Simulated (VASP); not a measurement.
# SrHI (P4/nmm) in VASP: single point with PBEsol

Aim: the single point of SrHI with PBEsol.

All numbers are computed with VASP 6.6.1; they aren't measurements. Logs are shortened: lines on timing, memory, paths and dates and some standing lists are left out, and cuts for length are marked.

### Step 1. The cell of the first run

Symmetry: P4/nmm, No. 129, tetragonal system. Conventional cell: a = 4.371 Å, b = 4.371 Å, c = 8.450 Å, α = 90.00°, β = 90.00°, γ = 90.00°. Sr (site symmetry 4mm) has 4 H at 2.76 Å and 4 I at 3.20 Å within 3.6 Å. Within 3.6 Å of H (site symmetry -4m2) lie 4 Sr at 2.76 Å and 4 H at 3.09 Å and 4 I at 3.35 Å. Within 4.2 Å of I (site symmetry 4mm) lie 4 Sr at 3.20 Å and 4 H at 3.35 Å.

### Step 2. Single point, PBEsol

Contents of INCAR:

```
ALGO = Normal
EDIFF = 1E-7
ENCUT = 520
GGA = PS
ISIF = 2
ISMEAR = 1
LASPH = True
LCHARG = True
LELF = True
LREAL = False
LVHAR = True
LWAVE = False
NBANDS = 27
NELM = 60
PREC = Accurate
SIGMA = 0.1
```

Contents of KPOINTS:

```
k-points
0
Gamma
  4 4 4
```

Contents of POSCAR:

```
SrHI
1.0
    4.3710000000      0.0000000000      0.0000000000
    0.0000000000      4.3710000000      0.0000000000
    0.0000000000      0.0000000000      8.4500000000
Sr H I
2 2 2
Direct
    0.0000000000      0.5000000000      0.2000000000
    0.5000000000      0.0000000000      0.8000000000
    0.0000000000      0.0000000000      0.0000000000
    0.5000000000      0.5000000000      0.0000000000
    0.0000000000      0.5000000000      0.7000000000
    0.5000000000      0.0000000000      0.3000000000
```

Potentials or basis: VASP PAW PBE potentials, release 64 (Sr_sv, H, I).

On the command line:

```sh
> cat potpaw_PBE.64/Sr_sv/POTCAR potpaw_PBE.64/H/POTCAR potpaw_PBE.64/I/POTCAR > POTCAR
> mpirun -np 1 vasp_std > vasp.out
```

OUTCAR:

```text
EDIFF = 1E-7
   ENCUT = 520
   GGA = PS
   ISIF = 2
   ISMEAR = 1
   LASPH = True
   LREAL = False
   NELM = 60
   PREC = Accurate

 ion  position               nearest neighbor table
   1  0.000  0.500  0.200-   3 2.76   4 2.76   3 2.76   4 2.76   6 3.20   6 3.20   6 3.20   6 3.20
                             5 4.22   5 4.22   2 4.58   2 4.58   2 4.58   2 4.58
   2  0.500  0.000  0.800-   3 2.76   4 2.76   4 2.76   3 2.76   5 3.20   5 3.20   5 3.20   5 3.20
                             6 4.22   6 4.22   1 4.58   1 4.58   1 4.58   1 4.58
   3  0.000  0.000  0.000-   1 2.76   2 2.76   1 2.76   2 2.76
   4  0.500  0.500  0.000-   1 2.76   2 2.76   2 2.76   1 2.76
   5  0.000  0.500  0.700-   2 3.20   2 3.20   2 3.20   2 3.20   1 4.22   1 4.22
   6  0.500  0.000  0.300-   1 3.20   1 3.20   1 3.20   1 3.20   2 4.22   2 4.22

  LATTYP: Found a simple tetragonal cell.
 ALAT       =     4.3710000000
 C/A-ratio  =     1.9331960650

  Lattice vectors:

 A1 = (   4.3710000000,   0.0000000000,   0.0000000000)
 A2 = (   0.0000000000,   4.3710000000,   0.0000000000)
 A3 = (   0.0000000000,   0.0000000000,   8.4500000000)

Analysis of symmetry for initial positions (statically):
=====================================================================
 Subroutine PRICEL returns:
 Original cell was already a primitive cell.

 Routine SETGRP: Setting up the symmetry group for a
 simple tetragonal supercell.

 Subroutine GETGRP returns: Found 16 space group operations
 (whereof  8 operations were pure point group operations)
 out of a pool of 16 trial point group operations.

The static configuration has the point symmetry D_2d.
 The point group associated with its full space group is D_4h.

Analysis of symmetry for dynamics (positions and initial velocities):
=====================================================================
 Subroutine PRICEL returns:
 Original cell was already a primitive cell.

 Routine SETGRP: Setting up the symmetry group for a
 simple tetragonal supercell.

 Subroutine GETGRP returns: Found 16 space group operations
 (whereof  8 operations were pure point group operations)
 out of a pool of 16 trial point group operations.

The dynamic configuration has the point symmetry D_2d.
 The point group associated with its full space group is D_4h.

 Subroutine INISYM returns: Found 16 space group operations
 (whereof  8 operations are pure point group operations),
 and found     1 'primitive' translations

----------------------------------------------------------------------------------------

                                     Primitive cell

  volume of cell :     161.4427

  direct lattice vectors                    reciprocal lattice vectors
     4.371000000  0.000000000  0.000000000     0.228780599  0.000000000  0.000000000
     0.000000000  4.371000000  0.000000000     0.000000000  0.228780599  0.000000000
     0.000000000  0.000000000  8.450000000     0.000000000  0.000000000  0.118343195

  length of vectors
     4.371000000  4.371000000  8.450000000     0.228780599  0.228780599  0.118343195

  position of ions in fractional coordinates (direct lattice)
     0.000000000  0.500000000  0.200000000
     0.500000000  0.000000000  0.800000000
     0.000000000  0.000000000  0.000000000
     0.500000000  0.500000000  0.000000000
     0.000000000  0.500000000  0.700000000
     0.500000000  0.000000000  0.300000000

  ion indices of the primitive-cell ions
   primitive index   ion index
                 1           1
                 2           2
                 3           3
                 4           4
                 5           5
                 6           6

----------------------------------------------------------------------------------------

 KPOINTS: k-points

Automatic generation of k-mesh.
 Grid dimensions read from file:
 generate k-points for:    4    4    4

 Generating k-lattice:

  Cartesian coordinates                     Fractional coordinates (reciprocal lattice)
     0.057195150  0.000000000  0.000000000     0.250000000  0.000000000  0.000000000
     0.000000000  0.057195150  0.000000000     0.000000000  0.250000000  0.000000000
     0.000000000  0.000000000  0.029585799     0.000000000  0.000000000  0.250000000

  Length of vectors
     0.057195150  0.057195150  0.029585799

  Shift w.r.t. Gamma in fractional coordinates (k-lattice)
     0.000000000  0.000000000  0.000000000

 Subroutine IBZKPT returns following result:
 ===========================================

 Found     18 irreducible k-points:

 Following reciprocal coordinates:
            Coordinates               Weight
  0.000000  0.000000  0.000000      1.000000
  0.250000  0.000000  0.000000      4.000000
  0.500000  0.000000  0.000000      2.000000
  0.250000  0.250000  0.000000      4.000000
  0.500000  0.250000  0.000000      4.000000
  0.500000  0.500000  0.000000      1.000000
[... 10 lines left out ...]
  0.500000  0.250000  0.500000      4.000000
  0.500000  0.500000  0.500000      1.000000
   k-points           NKPTS =     18   k-points in BZ     NKDIM =     18   number of bands    NBANDS=     27
   number of dos      NEDOS =    301   number of ions     NIONS =      6
   total plane-waves  NPLWV =  82944
   dimension x,y,z NGX =    36 NGY =   36 NGZ =   64
   dimension x,y,z NGXF=    72 NGYF=   72 NGZF=  128
   ions per type =               2   2   2
   NGX,Y,Z   is equivalent  to a cutoff of  13.69, 13.69, 12.59 a.u.
   NGXF,Y,Z  is equivalent  to a cutoff of  27.38, 27.38, 25.18 a.u.
 SYSTEM =  unknown system
   PREC   = accura    normal or accurate (medium, high low for compatibility)
   ISTART =      0    job   : 0-new  1-cont  2-samecut
   ICHARG =      2    charge: 1-file 2-atom 10-const
   ISPIN  =      1    spin polarized calculation?
   LNONCOLLINEAR =      F non collinear calculations
   LSORBIT =      F    spin-orbit coupling
   LASPH  =      T    aspherical Exc in radial PAW
   ENCUT  =  520.0 eV  38.22 Ry    6.18 a.u.   8.13  8.13 15.71*2*pi/ulx,y,z
   NELM   =     60;   NELMIN=  2; NELMDL= -5     # of ELM steps
   EDIFF  = 0.1E-06   stopping-criterion for ELM
   LREAL  =      F    real-space projection
   EDIFFG = 0.1E-05   stopping-criterion for IOM
   NSW    =      0    number of steps for IOM
   IBRION =     -1    ionic relax: 0-MD 1-quasi-New 2-CG
   NFREE  =      0    steps in history (QN), initial steepest desc. (CG)
   ISIF   =      2    stress and relaxation
   ISYM   =      2    0-nonsym 1-usesym 2-fastsym
   POTIM  = 0.5000    time-step for ionic-motion
   TEBEG  =    0.0;   TEEND  =   0.0 temperature during run
   PSTRESS=    0.0 pullay stress
   NELECT =      36.0000    total number of electrons
   NUPDOWN=      -1.0000    fix difference up-down
   EMIN   =  10.00;   EMAX   =-10.00  energy-range for DOS
   EFERMI =   0.00;   METHOD = LEGACY
   ISMEAR =     1;   SIGMA  =   0.10  broadening in eV -4-tet -1-fermi 0-gaus
   EFERMI_NEDOS =   21; number of points for ismear=-14 and -15
   IALGO  =     38    algorithm
   IMIX   =      4    mixing-type and parameters
     AMIX     =   0.40;   BMIX     =  1.00
     AMIX_MAG =   1.60;   BMIX_MAG =  1.00
  volume/ion in A,a.u.               =      26.91       181.58
  Fermi-wavevector in a.u.,A,eV,Ry     =   0.992742  1.876010 13.409030  0.985536
  Thomas-Fermi vector in A             =   2.124575
   LORBIT       =      0    0 simple, 1 ext, 2 COOP (PROOUT), +10 PAW based schemes
   GGA     = PS    functional components
   LHFCALC =     F    Hartree Fock is set to
   AEXX    =    0.0000 exact exchange contribution
   IVDW    =     0    specifies the selected vdW correction
   LEPSILON=     F    determine dielectric tensor
   LRPA    =     F    only Hartree local field effects (RPA)
 non-spin polarized calculation
 Methfessel and Paxton  Order N= 1 SIGMA  =   0.10
  energy-cutoff  :      520.00
  volume of cell :      161.44
 maximum number of plane-waves:      4384
 NGX is ok and might be reduce to    36
   NGX = 17   NGY = 17   NGZ = 31

 number of electron      35.9999999 magnetization

 Free energy of the ion-electron system (eV)
  ---------------------------------------------------
  ext. energy  EPLUGINS =         0.00000000
  ---------------------------------------------------
  free energy    TOTEN  =       -19.91618087 eV

  energy without entropy =      -19.91852084  energy(sigma->0) =      -19.91696086

 E-fermi :   2.2739     XC(G=0):  -8.5890

 val. band max:        2.2334831414   @ k =   0.0000   0.0000   0.5000
 cond. band min:       4.3130740194   @ k =   0.0000   0.0000   0.5000
 fundamental gap:      2.0795908780
 Fermi energy:         2.2738563271

 k-point     1 :       0.0000    0.0000    0.0000
  band No.  band energies     occupation
      1     -32.1547      2.00000
      2     -32.1510      2.00000
      3     -14.2304      2.00000
      4     -14.1873      2.00000
      5     -14.1873      2.00000
      6     -14.1707      2.00000
[... 19 lines left out ...]
     26       7.0987      0.00000
     27       7.3505      0.00000

 k-point     2 :       0.2500    0.0000    0.0000
  band No.  band energies     occupation
      1     -32.1518      2.00000
      2     -32.1492      2.00000
      3     -14.3005      2.00000
      4     -14.2825      2.00000
      5     -14.2076      2.00000
      6     -14.1736      2.00000
[... 19 lines left out ...]
     26       7.6128      0.00000
     27       8.4372      0.00000

 k-point     3 :       0.5000    0.0000    0.0000
  band No.  band energies     occupation
      1     -32.1482      2.00000
      2     -32.1482      2.00000
      3     -14.3901      2.00000
      4     -14.3901      2.00000
      5     -14.1703      2.00000
      6     -14.1703      2.00000
[... 19 lines left out ...]
     26       8.1541      0.00000
     27       8.9344      0.00000

 k-point     4 :       0.2500    0.2500    0.0000
  band No.  band energies     occupation
      1     -32.1492      2.00000
      2     -32.1473      2.00000
      3     -14.2819      2.00000
      4     -14.2801      2.00000
      5     -14.2433      2.00000
      6     -14.2181      2.00000
[... 19 lines left out ...]
     26       7.6453      0.00000
     27       8.1741      0.00000

 k-point     5 :       0.5000    0.2500    0.0000
  band No.  band energies     occupation
      1     -32.1460      2.00000
      2     -32.1460      2.00000
      3     -14.3388      2.00000
      4     -14.3388      2.00000
      5     -14.2196      2.00000
      6     -14.2196      2.00000
[... 19 lines left out ...]
     26       8.3598      0.00000
     27       8.5903      0.00000

 k-point     6 :       0.5000    0.5000    0.0000
  band No.  band energies     occupation
      1     -32.1437      2.00000
      2     -32.1437      2.00000
      3     -14.2993      2.00000
      4     -14.2993      2.00000
      5     -14.2659      2.00000
      6     -14.2659      2.00000
[... 264 lines left out ...]
      1     -32.1482      2.00000
      2     -32.1482      2.00000
      3     -14.3921      2.00000
      4     -14.3921      2.00000
      5     -14.1684      2.00000
      6     -14.1684      2.00000
[... 19 lines left out ...]
     26       7.8552      0.00000
     27       8.4043      0.00000

 k-point    16 :       0.2500    0.2500    0.5000
  band No.  band energies     occupation
      1     -32.1491      2.00000
      2     -32.1474      2.00000
      3     -14.2854      2.00000
      4     -14.2809      2.00000
      5     -14.2421      2.00000
      6     -14.2193      2.00000
[... 19 lines left out ...]
     26       7.4238      0.00000
     27       7.7810      0.00000

 k-point    17 :       0.5000    0.2500    0.5000
  band No.  band energies     occupation
      1     -32.1460      2.00000
      2     -32.1460      2.00000
      3     -14.3398      2.00000
      4     -14.3398      2.00000
      5     -14.2199      2.00000
      6     -14.2199      2.00000
[... 19 lines left out ...]
     26       8.0885      0.00000
     27       8.4619      0.00000

 k-point    18 :       0.5000    0.5000    0.5000
  band No.  band energies     occupation
      1     -32.1438      2.00000
      2     -32.1438      2.00000
      3     -14.2978      2.00000
      4     -14.2978      2.00000
      5     -14.2674      2.00000
      6     -14.2674      2.00000
[... 19 lines left out ...]
     26       8.1107      0.00000
     27       9.0566      0.00000

------------------------ aborting loop because EDIFF is reached ----------------------------------------

  FORCE on cell =-STRESS in cart. coord.  units (eV):
  Direction    XX          YY          ZZ          XY          YZ          ZX
  --------------------------------------------------------------------------------------
  -------------------------------------------------------------------------------------
  Total        0.8448452      0.8448452     -3.0673595      0.0000000      0.0000000     -0.0000000
  in kB        8.3843500      8.3843500    -30.4408614      0.0000000      0.0000000     -0.0000000
  external PRESSURE =      -4.5573872 kB  Pullay stress =       0.0000000 kB

 VOLUME and BASIS-vectors are now :
 -----------------------------------------------------------------------------
  energy-cutoff  :      520.00
  volume of cell :      161.44
      direct lattice vectors                 reciprocal lattice vectors
     4.371000000  0.000000000  0.000000000     0.228780599  0.000000000  0.000000000
     0.000000000  4.371000000  0.000000000     0.000000000  0.228780599  0.000000000
     0.000000000  0.000000000  8.450000000     0.000000000  0.000000000  0.118343195

 POSITION                                       TOTAL-FORCE (eV/Angst)
 -----------------------------------------------------------------------------------
      0.00000      2.18550      1.69000         0.000000      0.000000     -1.698145
      2.18550      0.00000      6.76000        -0.000000      0.000000      1.698145
      0.00000      0.00000      0.00000         0.000000      0.000000      0.000000
      2.18550      2.18550      0.00000         0.000000      0.000000      0.000000
      0.00000      2.18550      5.91500         0.000000     -0.000000     -0.977787
      2.18550      0.00000      2.53500         0.000000      0.000000      0.977787
 -----------------------------------------------------------------------------------
    total drift:                                0.000000      0.000000      0.000000

  FREE ENERGIE OF THE ION-ELECTRON SYSTEM (eV)
  ---------------------------------------------------
  free  energy   TOTEN  =       -19.9161808748 eV

  energy  without entropy=      -19.9185208354  energy(sigma->0) =      -19.91696086
```

Wall time 84 s (1 thread of Intel Xeon Platinum 8375C at 2.90GHz (Ice Lake), shared host); peak memory 0.31 GiB.

What came out:

| Property | Result |
| --- | --- |
| Free energy | -19.9162 eV |
| Pressure | -0.5 GPa |
| Largest force | 1.698 eV/Å |
| Band gap on the k mesh | 2.08 eV, direct |

Forces on the atoms (eV/Å):
```
Sr   0.000  0.000 -1.698
Sr   0.000  0.000  1.698
H    0.000  0.000  0.000
H    0.000  0.000  0.000
I    0.000  0.000 -0.978
I    0.000  0.000  0.978
```

Levels at points of the mesh, in eV from the valence-band top:
| k point | band 15 | band 16 | band 17 | band 18 | band 19 | band 20 | band 21 | band 22 |
| --- | --- | --- | --- | --- | --- | --- | --- | --- |
| (0.00, 0.00, 0.00) | -1.77 | -1.77 | -1.06 | -0.22 | 2.29 | 3.74 | 3.82 | 4.37 |
| (0.50, 0.00, 0.00) | -2.33 | -2.33 | -0.09 | -0.09 | 3.47 | 3.47 | 4.28 | 4.28 |
| (0.50, 0.50, 0.00) | -2.14 | -2.14 | -0.85 | -0.85 | 3.22 | 3.22 | 5.42 | 5.42 |
| (0.00, 0.00, 0.50) | -1.76 | -1.76 | -0.20 | 0.00 | 2.08 | 3.25 | 4.24 | 4.26 |
| (0.50, 0.00, 0.50) | -2.27 | -2.27 | -0.40 | -0.40 | 4.03 | 4.03 | 4.61 | 4.61 |
| (0.50, 0.50, 0.50) | -2.21 | -2.21 | -0.74 | -0.74 | 4.11 | 4.11 | 4.49 | 4.49 |

Caveat: the PAW data sets were made with another functional, which shifts forces and pressure a little; spin-orbit coupling is left out, which moves the levels of the heavy elements. A k mesh can miss the band edges.
